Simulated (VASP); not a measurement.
# SnPt3 (Pm-3m) in VASP: notebook

SnPt3 is run at these levels: PBEsol; tasks: single point, relaxation of cell and atoms.

Program: VASP 6.6.1. These are calculated values, not measurements. Logs are shortened: lines on timing, memory, paths and dates and some standing lists are left out, and cuts for length are marked.

### 1 The cell of the first run

Symmetry: Pm-3m, No. 221, cubic system. The conventional cell has a = 4.006 Å, b = 4.006 Å, c = 4.006 Å, α = 90.00°, β = 90.00°, γ = 90.00°. Sn (site symmetry m-3m) has 12 Pt at 2.83 Å within 3.7 Å. Pt (site symmetry 4/mmm) has 4 Sn at 2.83 Å and 8 Pt at 2.83 Å within 3.7 Å.

### 2 Single point, PBEsol

Input file INCAR:

```
SYSTEM = SnPt3
PREC = Accurate
ENCUT = 520
EDIFF = 1E-6
ISMEAR = 0
SIGMA = 0.05
LREAL = .FALSE.
LASPH = .TRUE.
NELM = 100
ALGO = Normal
ISIF = 2
LWAVE = .FALSE.
LCHARG = .FALSE.
GGA = PS
NBANDS = 30
```

Input file KPOINTS:

```
Automatic mesh
0
G
  7 7 7
  0 0 0
```

Input file POSCAR:

```
SnPt3
1.0
    4.0060260676      0.0000000000      0.0000000000
    0.0000000000      4.0060260676      0.0000000000
    0.0000000000      0.0000000000      4.0060260676
Sn Pt
1 3
Direct
    0.0000000000      0.0000000000      0.0000000000
    0.0000000000      0.5000000000      0.5000000000
    0.5000000000      0.0000000000      0.5000000000
    0.5000000000      0.5000000000      0.0000000000
```

Potentials or basis: VASP PAW PBE potentials, release 64 (Sn_d, Pt).

On the command line:

```bash
> cat potpaw_PBE.64/Sn_d/POTCAR potpaw_PBE.64/Pt/POTCAR > POTCAR
> mpirun -np 1 vasp_std > vasp.out
```

OUTCAR:

```text
SYSTEM = SnPt3
   PREC = Accurate
   ENCUT = 520
   EDIFF = 1E-6
   ISMEAR = 0
   LREAL = .FALSE.
   LASPH = .TRUE.
   NELM = 100
   ISIF = 2
   GGA = PS

 ion  position               nearest neighbor table
   1  0.000  0.000  0.000-   2 2.83   3 2.83   4 2.83   2 2.83   3 2.83   2 2.83   4 2.83   2 2.83
                             3 2.83   4 2.83   3 2.83   4 2.83
   2  0.000  0.500  0.500-   1 2.83   3 2.83   4 2.83   1 2.83   4 2.83   1 2.83   3 2.83   1 2.83
                             3 2.83   4 2.83   4 2.83   3 2.83
   3  0.500  0.000  0.500-   1 2.83   2 2.83   4 2.83   1 2.83   4 2.83   2 2.83   4 2.83   4 2.83
                             1 2.83   2 2.83   1 2.83   2 2.83
   4  0.500  0.500  0.000-   1 2.83   2 2.83   3 2.83   2 2.83   3 2.83   1 2.83   3 2.83   3 2.83
                             1 2.83   2 2.83   2 2.83   1 2.83

  LATTYP: Found a simple cubic cell.
 ALAT       =     4.0060260676

  Lattice vectors:

 A1 = (   4.0060260676,   0.0000000000,   0.0000000000)
 A2 = (   0.0000000000,   4.0060260676,   0.0000000000)
 A3 = (   0.0000000000,   0.0000000000,   4.0060260676)

Analysis of symmetry for initial positions (statically):
=====================================================================
 Subroutine PRICEL returns:
 Original cell was already a primitive cell.

 Routine SETGRP: Setting up the symmetry group for a
 simple cubic supercell.

 Subroutine GETGRP returns: Found 48 space group operations
 (whereof 48 operations were pure point group operations)
 out of a pool of 48 trial point group operations.

The static configuration has the point symmetry O_h .

Analysis of symmetry for dynamics (positions and initial velocities):
=====================================================================
 Subroutine PRICEL returns:
 Original cell was already a primitive cell.

 Routine SETGRP: Setting up the symmetry group for a
 simple cubic supercell.

 Subroutine GETGRP returns: Found 48 space group operations
 (whereof 48 operations were pure point group operations)
 out of a pool of 48 trial point group operations.

The dynamic configuration has the point symmetry O_h .

 Subroutine INISYM returns: Found 48 space group operations
 (whereof 48 operations are pure point group operations),
 and found     1 'primitive' translations

----------------------------------------------------------------------------------------

                                     Primitive cell

  volume of cell :      64.2897

  direct lattice vectors                    reciprocal lattice vectors
     4.006026068  0.000000000  0.000000000     0.249623937  0.000000000  0.000000000
     0.000000000  4.006026068  0.000000000     0.000000000  0.249623937  0.000000000
     0.000000000  0.000000000  4.006026068     0.000000000  0.000000000  0.249623937

  length of vectors
     4.006026068  4.006026068  4.006026068     0.249623937  0.249623937  0.249623937

  position of ions in fractional coordinates (direct lattice)
     0.000000000  0.000000000  0.000000000
     0.000000000  0.500000000  0.500000000
     0.500000000  0.000000000  0.500000000
     0.500000000  0.500000000  0.000000000

  ion indices of the primitive-cell ions
   primitive index   ion index
                 1           1
                 2           2
                 3           3
                 4           4

----------------------------------------------------------------------------------------

 KPOINTS: Automatic mesh

Automatic generation of k-mesh.
 Grid dimensions read from file:
 generate k-points for:    7    7    7

 Generating k-lattice:

  Cartesian coordinates                     Fractional coordinates (reciprocal lattice)
     0.035660562  0.000000000  0.000000000     0.142857143  0.000000000  0.000000000
     0.000000000  0.035660562  0.000000000     0.000000000  0.142857143  0.000000000
     0.000000000  0.000000000  0.035660562     0.000000000  0.000000000  0.142857143

  Length of vectors
     0.035660562  0.035660562  0.035660562

  Shift w.r.t. Gamma in fractional coordinates (k-lattice)
     0.000000000  0.000000000  0.000000000

 Subroutine IBZKPT returns following result:
 ===========================================

 Found     20 irreducible k-points:

 Following reciprocal coordinates:
            Coordinates               Weight
  0.000000  0.000000  0.000000      1.000000
  0.142857  0.000000  0.000000      6.000000
  0.285714  0.000000  0.000000      6.000000
  0.428571  0.000000  0.000000      6.000000
  0.142857  0.142857  0.000000     12.000000
  0.285714  0.142857  0.000000     24.000000
[... 12 lines left out ...]
  0.428571  0.428571  0.285714     24.000000
  0.428571  0.428571  0.428571      8.000000
   k-points           NKPTS =     20   k-points in BZ     NKDIM =     20   number of bands    NBANDS=     30
   number of dos      NEDOS =    301   number of ions     NIONS =      4
   total plane-waves  NPLWV =  27000
   dimension x,y,z NGX =    30 NGY =   30 NGZ =   30
   dimension x,y,z NGXF=    60 NGYF=   60 NGZF=   60
   ions per type =               1   3
   NGX,Y,Z   is equivalent  to a cutoff of  12.45, 12.45, 12.45 a.u.
   NGXF,Y,Z  is equivalent  to a cutoff of  24.90, 24.90, 24.90 a.u.
 SYSTEM =  SnPt3
   PREC   = accura    normal or accurate (medium, high low for compatibility)
   ISTART =      0    job   : 0-new  1-cont  2-samecut
   ICHARG =      2    charge: 1-file 2-atom 10-const
   ISPIN  =      1    spin polarized calculation?
   LNONCOLLINEAR =      F non collinear calculations
   LSORBIT =      F    spin-orbit coupling
   LASPH  =      T    aspherical Exc in radial PAW
   ENCUT  =  520.0 eV  38.22 Ry    6.18 a.u.   7.45  7.45  7.45*2*pi/ulx,y,z
   NELM   =    100;   NELMIN=  2; NELMDL= -5     # of ELM steps
   EDIFF  = 0.1E-05   stopping-criterion for ELM
   LREAL  =      F    real-space projection
   EDIFFG = 0.1E-04   stopping-criterion for IOM
   NSW    =      0    number of steps for IOM
   IBRION =     -1    ionic relax: 0-MD 1-quasi-New 2-CG
   NFREE  =      0    steps in history (QN), initial steepest desc. (CG)
   ISIF   =      2    stress and relaxation
   ISYM   =      2    0-nonsym 1-usesym 2-fastsym
   POTIM  = 0.5000    time-step for ionic-motion
   TEBEG  =    0.0;   TEEND  =   0.0 temperature during run
   PSTRESS=    0.0 pullay stress
   NELECT =      44.0000    total number of electrons
   NUPDOWN=      -1.0000    fix difference up-down
   EMIN   =  10.00;   EMAX   =-10.00  energy-range for DOS
   EFERMI =   0.00;   METHOD = LEGACY
   ISMEAR =     0;   SIGMA  =   0.05  broadening in eV -4-tet -1-fermi 0-gaus
   EFERMI_NEDOS =   21; number of points for ismear=-14 and -15
   IALGO  =     38    algorithm
   IMIX   =      4    mixing-type and parameters
     AMIX     =   0.40;   BMIX     =  1.00
     AMIX_MAG =   1.60;   BMIX_MAG =  1.00
  volume/ion in A,a.u.               =      16.07       108.46
  Fermi-wavevector in a.u.,A,eV,Ry     =   1.442709  2.726324 28.319276  2.081408
  Thomas-Fermi vector in A             =   2.561198
   LORBIT       =      0    0 simple, 1 ext, 2 COOP (PROOUT), +10 PAW based schemes
   GGA     = PS    functional components
   LHFCALC =     F    Hartree Fock is set to
   AEXX    =    0.0000 exact exchange contribution
   IVDW    =     0    specifies the selected vdW correction
   LEPSILON=     F    determine dielectric tensor
   LRPA    =     F    only Hartree local field effects (RPA)
 non-spin polarized calculation
 Gauss-broadening in eV      SIGMA  =   0.05
  energy-cutoff  :      520.00
  volume of cell :       64.29
 maximum number of plane-waves:      1759
 NGX is ok and might be reduce to    30
   NGX = 15   NGY = 15   NGZ = 15

 number of electron      44.0000025 magnetization

 Free energy of the ion-electron system (eV)
  ---------------------------------------------------
  ext. energy  EPLUGINS =         0.00000000
  ---------------------------------------------------
  free energy    TOTEN  =       -26.74262751 eV

  energy without entropy =      -26.74164989  energy(sigma->0) =      -26.74213870

 E-fermi :  11.8318     XC(G=0): -13.2253

 val. band max:       11.6468238356   @ k =   0.1429   0.1429   0.1429
 cond. band min:      11.8678239715   @ k =   0.0000   0.0000   0.0000
 fundamental gap:      0.2210001359
 Fermi energy:        11.8317872684

 k-point     1 :       0.0000    0.0000    0.0000
  band No.  band energies     occupation
      1     -10.1501      2.00000
      2     -10.1501      2.00000
      3     -10.1343      2.00000
      4     -10.1343      2.00000
      5     -10.1343      2.00000
      6      -0.3039      2.00000
[... 22 lines left out ...]
     29      19.4477      0.00000
     30      19.4477      0.00000

 k-point     2 :       0.1429    0.0000    0.0000
  band No.  band energies     occupation
      1     -10.1472      2.00000
      2     -10.1418      2.00000
      3     -10.1337      2.00000
      4     -10.1316      2.00000
      5     -10.1316      2.00000
      6      -0.0753      2.00000
[... 22 lines left out ...]
     29      19.5487      0.00000
     30      20.4957      0.00000

 k-point     3 :       0.2857    0.0000    0.0000
  band No.  band energies     occupation
      1     -10.1405      2.00000
      2     -10.1325      2.00000
      3     -10.1254      2.00000
      4     -10.1254      2.00000
      5     -10.1233      2.00000
      6       0.5829      2.00000
[... 22 lines left out ...]
     29      19.1497      0.00000
     30      19.7351      0.00000

 k-point     4 :       0.4286    0.0000    0.0000
  band No.  band energies     occupation
      1     -10.1352      2.00000
      2     -10.1316      2.00000
      3     -10.1205      2.00000
      4     -10.1205      2.00000
      5     -10.1083      2.00000
      6       1.5056      2.00000
[... 484 lines left out ...]
     29      21.5242      0.00000
     30      22.1518      0.00000

 k-point    19 :       0.4286    0.4286    0.2857
  band No.  band energies     occupation
      1     -10.1468      2.00000
      2     -10.1382      2.00000
      3     -10.1379      2.00000
      4     -10.1006      2.00000
      5     -10.0876      2.00000
      6       2.3184      2.00000
[... 22 lines left out ...]
     29      22.2241      0.00000
     30      24.0358      0.00000

 k-point    20 :       0.4286    0.4286    0.4286
  band No.  band energies     occupation
      1     -10.1478      2.00000
      2     -10.1478      2.00000
      3     -10.1475      2.00000
      4     -10.0901      2.00000
      5     -10.0901      2.00000
      6       2.1666      2.00000
[... 22 lines left out ...]
     29      23.9512      0.00000
     30      23.9603      0.00000

------------------------ aborting loop because EDIFF is reached ----------------------------------------

  FORCE on cell =-STRESS in cart. coord.  units (eV):
  Direction    XX          YY          ZZ          XY          YZ          ZX
  --------------------------------------------------------------------------------------
  -------------------------------------------------------------------------------------
  Total       -0.0081269     -0.0081269     -0.0081269      0.0000000     -0.0000000      0.0000000
  in kB       -0.2025333     -0.2025333     -0.2025333      0.0000000     -0.0000000      0.0000000
  external PRESSURE =      -0.2025333 kB  Pullay stress =       0.0000000 kB

 VOLUME and BASIS-vectors are now :
 -----------------------------------------------------------------------------
  energy-cutoff  :      520.00
  volume of cell :       64.29
      direct lattice vectors                 reciprocal lattice vectors
     4.006026068  0.000000000  0.000000000     0.249623937  0.000000000  0.000000000
     0.000000000  4.006026068  0.000000000     0.000000000  0.249623937  0.000000000
     0.000000000  0.000000000  4.006026068     0.000000000  0.000000000  0.249623937

 POSITION                                       TOTAL-FORCE (eV/Angst)
 -----------------------------------------------------------------------------------
      0.00000      0.00000      0.00000         0.000000      0.000000      0.000000
      0.00000      2.00301      2.00301         0.000000      0.000000      0.000000
      2.00301      0.00000      2.00301         0.000000      0.000000      0.000000
      2.00301      2.00301      0.00000         0.000000      0.000000      0.000000
 -----------------------------------------------------------------------------------
    total drift:                                0.000000      0.000000     -0.000000

  FREE ENERGIE OF THE ION-ELECTRON SYSTEM (eV)
  ---------------------------------------------------
  free  energy   TOTEN  =       -26.7426275129 eV

  energy  without entropy=      -26.7416498925  energy(sigma->0) =      -26.74213870
```

Wall time 18 s (1 thread of Intel Xeon Platinum 8488C (Sapphire Rapids), shared host); peak memory 0.18 GiB.

Results:

- Free energy: -26.7426 eV
- Pressure: 0.0 GPa
- Band gap on the k mesh: zero (bands 22 and 23 overlap by 0.37 eV)

Levels at points of the mesh, in eV from the Fermi level:
| k point | band 20 | band 21 | band 22 | band 23 | band 24 | band 25 |
| --- | --- | --- | --- | --- | --- | --- |
| (0.00, 0.00, 0.00) | -1.33 | -0.51 | 0.04 | 0.04 | 0.04 | 2.81 |

Caveat: the PAW data sets were made with another functional, which shifts forces and pressure a little; spin-orbit coupling is left out, which moves the levels of the heavy elements.

### 3 Relaxation of cell and atoms, PBEsol

This run uses another cell than the first one, of 16.00 Å³/atom.

Input file INCAR:

```
SYSTEM = SnPt3
  PREC = Accurate
  ENCUT = 600
  EDIFF = 1E-7
  ISMEAR = 0
  SIGMA = 0.05
  LREAL = .FALSE.
  LASPH = .TRUE.
  NELM = 100
  ALGO = Normal
  ISIF = 3
  LWAVE = .FALSE.
  LCHARG = .FALSE.
  GGA = PS
  IBRION = 2
  NSW = 80
  EDIFFG = -0.03
```

Input file KPOINTS:

```
regular mesh
0
G
  7 7 7
  0 0 0
```

Input file POSCAR:

```
SnPt3
1.0
    4.0000000000      0.0000000000      0.0000000000
    0.0000000000      4.0000000000      0.0000000000
    0.0000000000      0.0000000000      4.0000000000
Sn Pt
1 3
Direct
    0.0000000000      0.0000000000      0.0000000000
    0.0000000000      0.5000000000      0.5000000000
    0.5000000000      0.0000000000      0.5000000000
    0.5000000000      0.5000000000      0.0000000000
```

Potentials or basis: VASP PAW PBE potentials, release 64 (Sn_d, Pt).

On the command line:

```bash
> cat potpaw_PBE.64/Sn_d/POTCAR potpaw_PBE.64/Pt/POTCAR > POTCAR
> mpirun -np 1 vasp_std > vasp.out
```

Wall time 39 s (1 thread of Intel Xeon Platinum 8488C (Sapphire Rapids), shared host); peak memory 0.21 GiB.

It converged, with:

| Item | Value |
| --- | --- |
| Free energy | -26.7425 eV |
| Relaxed volume | 16.07 Å³/atom |
| Relaxed cell | a = 4.006 Å, b = 4.006 Å, c = 4.006 Å, α = 90.00°, β = 90.00°, γ = 90.00° |
| Space group after relaxing (to 0.1 Å) | Pm-3m (No. 221) |
| Energy gained by relaxing | 0.2 meV/atom |
| Ionic steps | 3 |
| Pressure after relaxing | 0.0 GPa |
| Band gap on the k mesh | zero (bands 22 and 23 overlap by 0.37 eV) |

The path:
```tsv
step	energy change (eV)	largest force (eV/Å)	pressure (GPa)	volume (Å³)
1	0.0000	0.0000	1.05	64.00
2	0.0043	0.0000	-2.39	64.97
3	-0.0009	0.0000	0.00	64.29
```

Final structure:
```cif
data_structure
_symmetry_space_group_name_H-M 'P 1'
_symmetry_Int_Tables_number 1
_cell_length_a 4.0060
_cell_length_b 4.0060
_cell_length_c 4.0060
_cell_angle_alpha 90.000
_cell_angle_beta 90.000
_cell_angle_gamma 90.000
_cell_volume 64.29
loop_
_atom_site_label
_atom_site_type_symbol
_atom_site_fract_x
_atom_site_fract_y
_atom_site_fract_z
_atom_site_occupancy
Sn1 Sn 0.00000 0.00000 0.00000 1
Pt1 Pt 0.00000 0.50000 0.50000 1
Pt2 Pt 0.50000 0.00000 0.50000 1
Pt3 Pt 0.50000 0.50000 0.00000 1
```

Levels at points of the mesh, in eV from the Fermi level:
| k point | band 20 | band 21 | band 22 | band 23 | band 24 | band 25 |
| --- | --- | --- | --- | --- | --- | --- |
| (0.00, 0.00, 0.00) | -1.33 | -0.51 | 0.04 | 0.04 | 0.04 | 2.81 |

Caveat: the PAW data sets were made with another functional, which shifts forces and pressure a little; spin-orbit coupling is left out, which moves the levels of the heavy elements.

The gap in the log of VASP goes by the Fermi energy; the results here count the filled bands.